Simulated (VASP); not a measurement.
Runs of VASP 6.6.1 on CeZn2Ni. The structure is tetragonal, space group P4/mmm (No. 123). Conventional cell: a = 3.864 Å, b = 3.864 Å, c = 4.919 Å, α = 90.00°, β = 90.00°, γ = 90.00°. Ce (site symmetry 4/mmm) has 4 Ni at 2.73 Å and 8 Zn at 3.13 Å as nearest neighbours. Zn (site symmetry mmm) is surrounded by 4 Zn at 2.73 Å and 4 Ce at 3.13 Å and 4 Ni at 3.13 Å. Ni (site symmetry 4/mmm) is surrounded by 4 Ce at 2.73 Å and 8 Zn at 3.13 Å. The cell comes from a database or a generator and needn't be the stable form of this composition.

```csv
task,level,U,cell,cutoff (eV),gap on the mesh (eV),pressure (GPa),moment (μB),relaxed volume (Å³/atom)
band structure,AM05,-,as given,520,-,-,0.10,-
band structure,r2SCAN,-,as given,520,-,-2.0,0.00,-
band structure,PW91,-,as given,520,-,-,0.28,-
relaxation of cell and atoms,PBEsol+U,"Ce f U = 8 eV, Ni d U = 8 eV",relaxed,600,none,0.0,0.00,(a)
relaxation of cell and atoms,PBEsol,-,relaxed,600,none,0.0,0.00,(b)
```

Alike in all rows: potentials or basis VASP PAW PBE potentials, release 64 (Ce, Zn, Ni); spin collinear, ferromagnetic start; k mesh 5 × 5 × 5; smearing fermi-dirac 0.05 eV.

Question: Estimate the missing entries.

Answer: (a) 17.08; (b) 17.45.

Caveats: the magnetic or orbital state may not be the lowest; the PAW data sets were made with another functional, which shifts forces and pressure a little; spin-orbit coupling is left out, which moves the levels of the heavy elements; without U or exact exchange the f levels are misplaced, which can close gaps and shift moments and volumes (some runs).

A k mesh can miss the band edges, and the runs leave out spin-orbit coupling on Ce.

A gap of «none» marks a metal or a gap under the smearing width.

Not every run made on this cell is shown here.

Wall time of the runs with 4 atoms in the input: PBEsol cell relaxation, 3.2 min; PBEsol+U cell relaxation, 4.4 min; PW91 band structure, 11 min; AM05 band structure, 13 min; r2SCAN band structure, 26 min. They ran on one MPI rank of Intel Xeon 6975P-C (Granite Rapids) or Intel Xeon Platinum 8488C (Sapphire Rapids). Launch command: `mpirun -np 1 vasp_std > vasp.out`. This isn't a like-for-like benchmark. The hosts were shared with other jobs, which can slow a run.
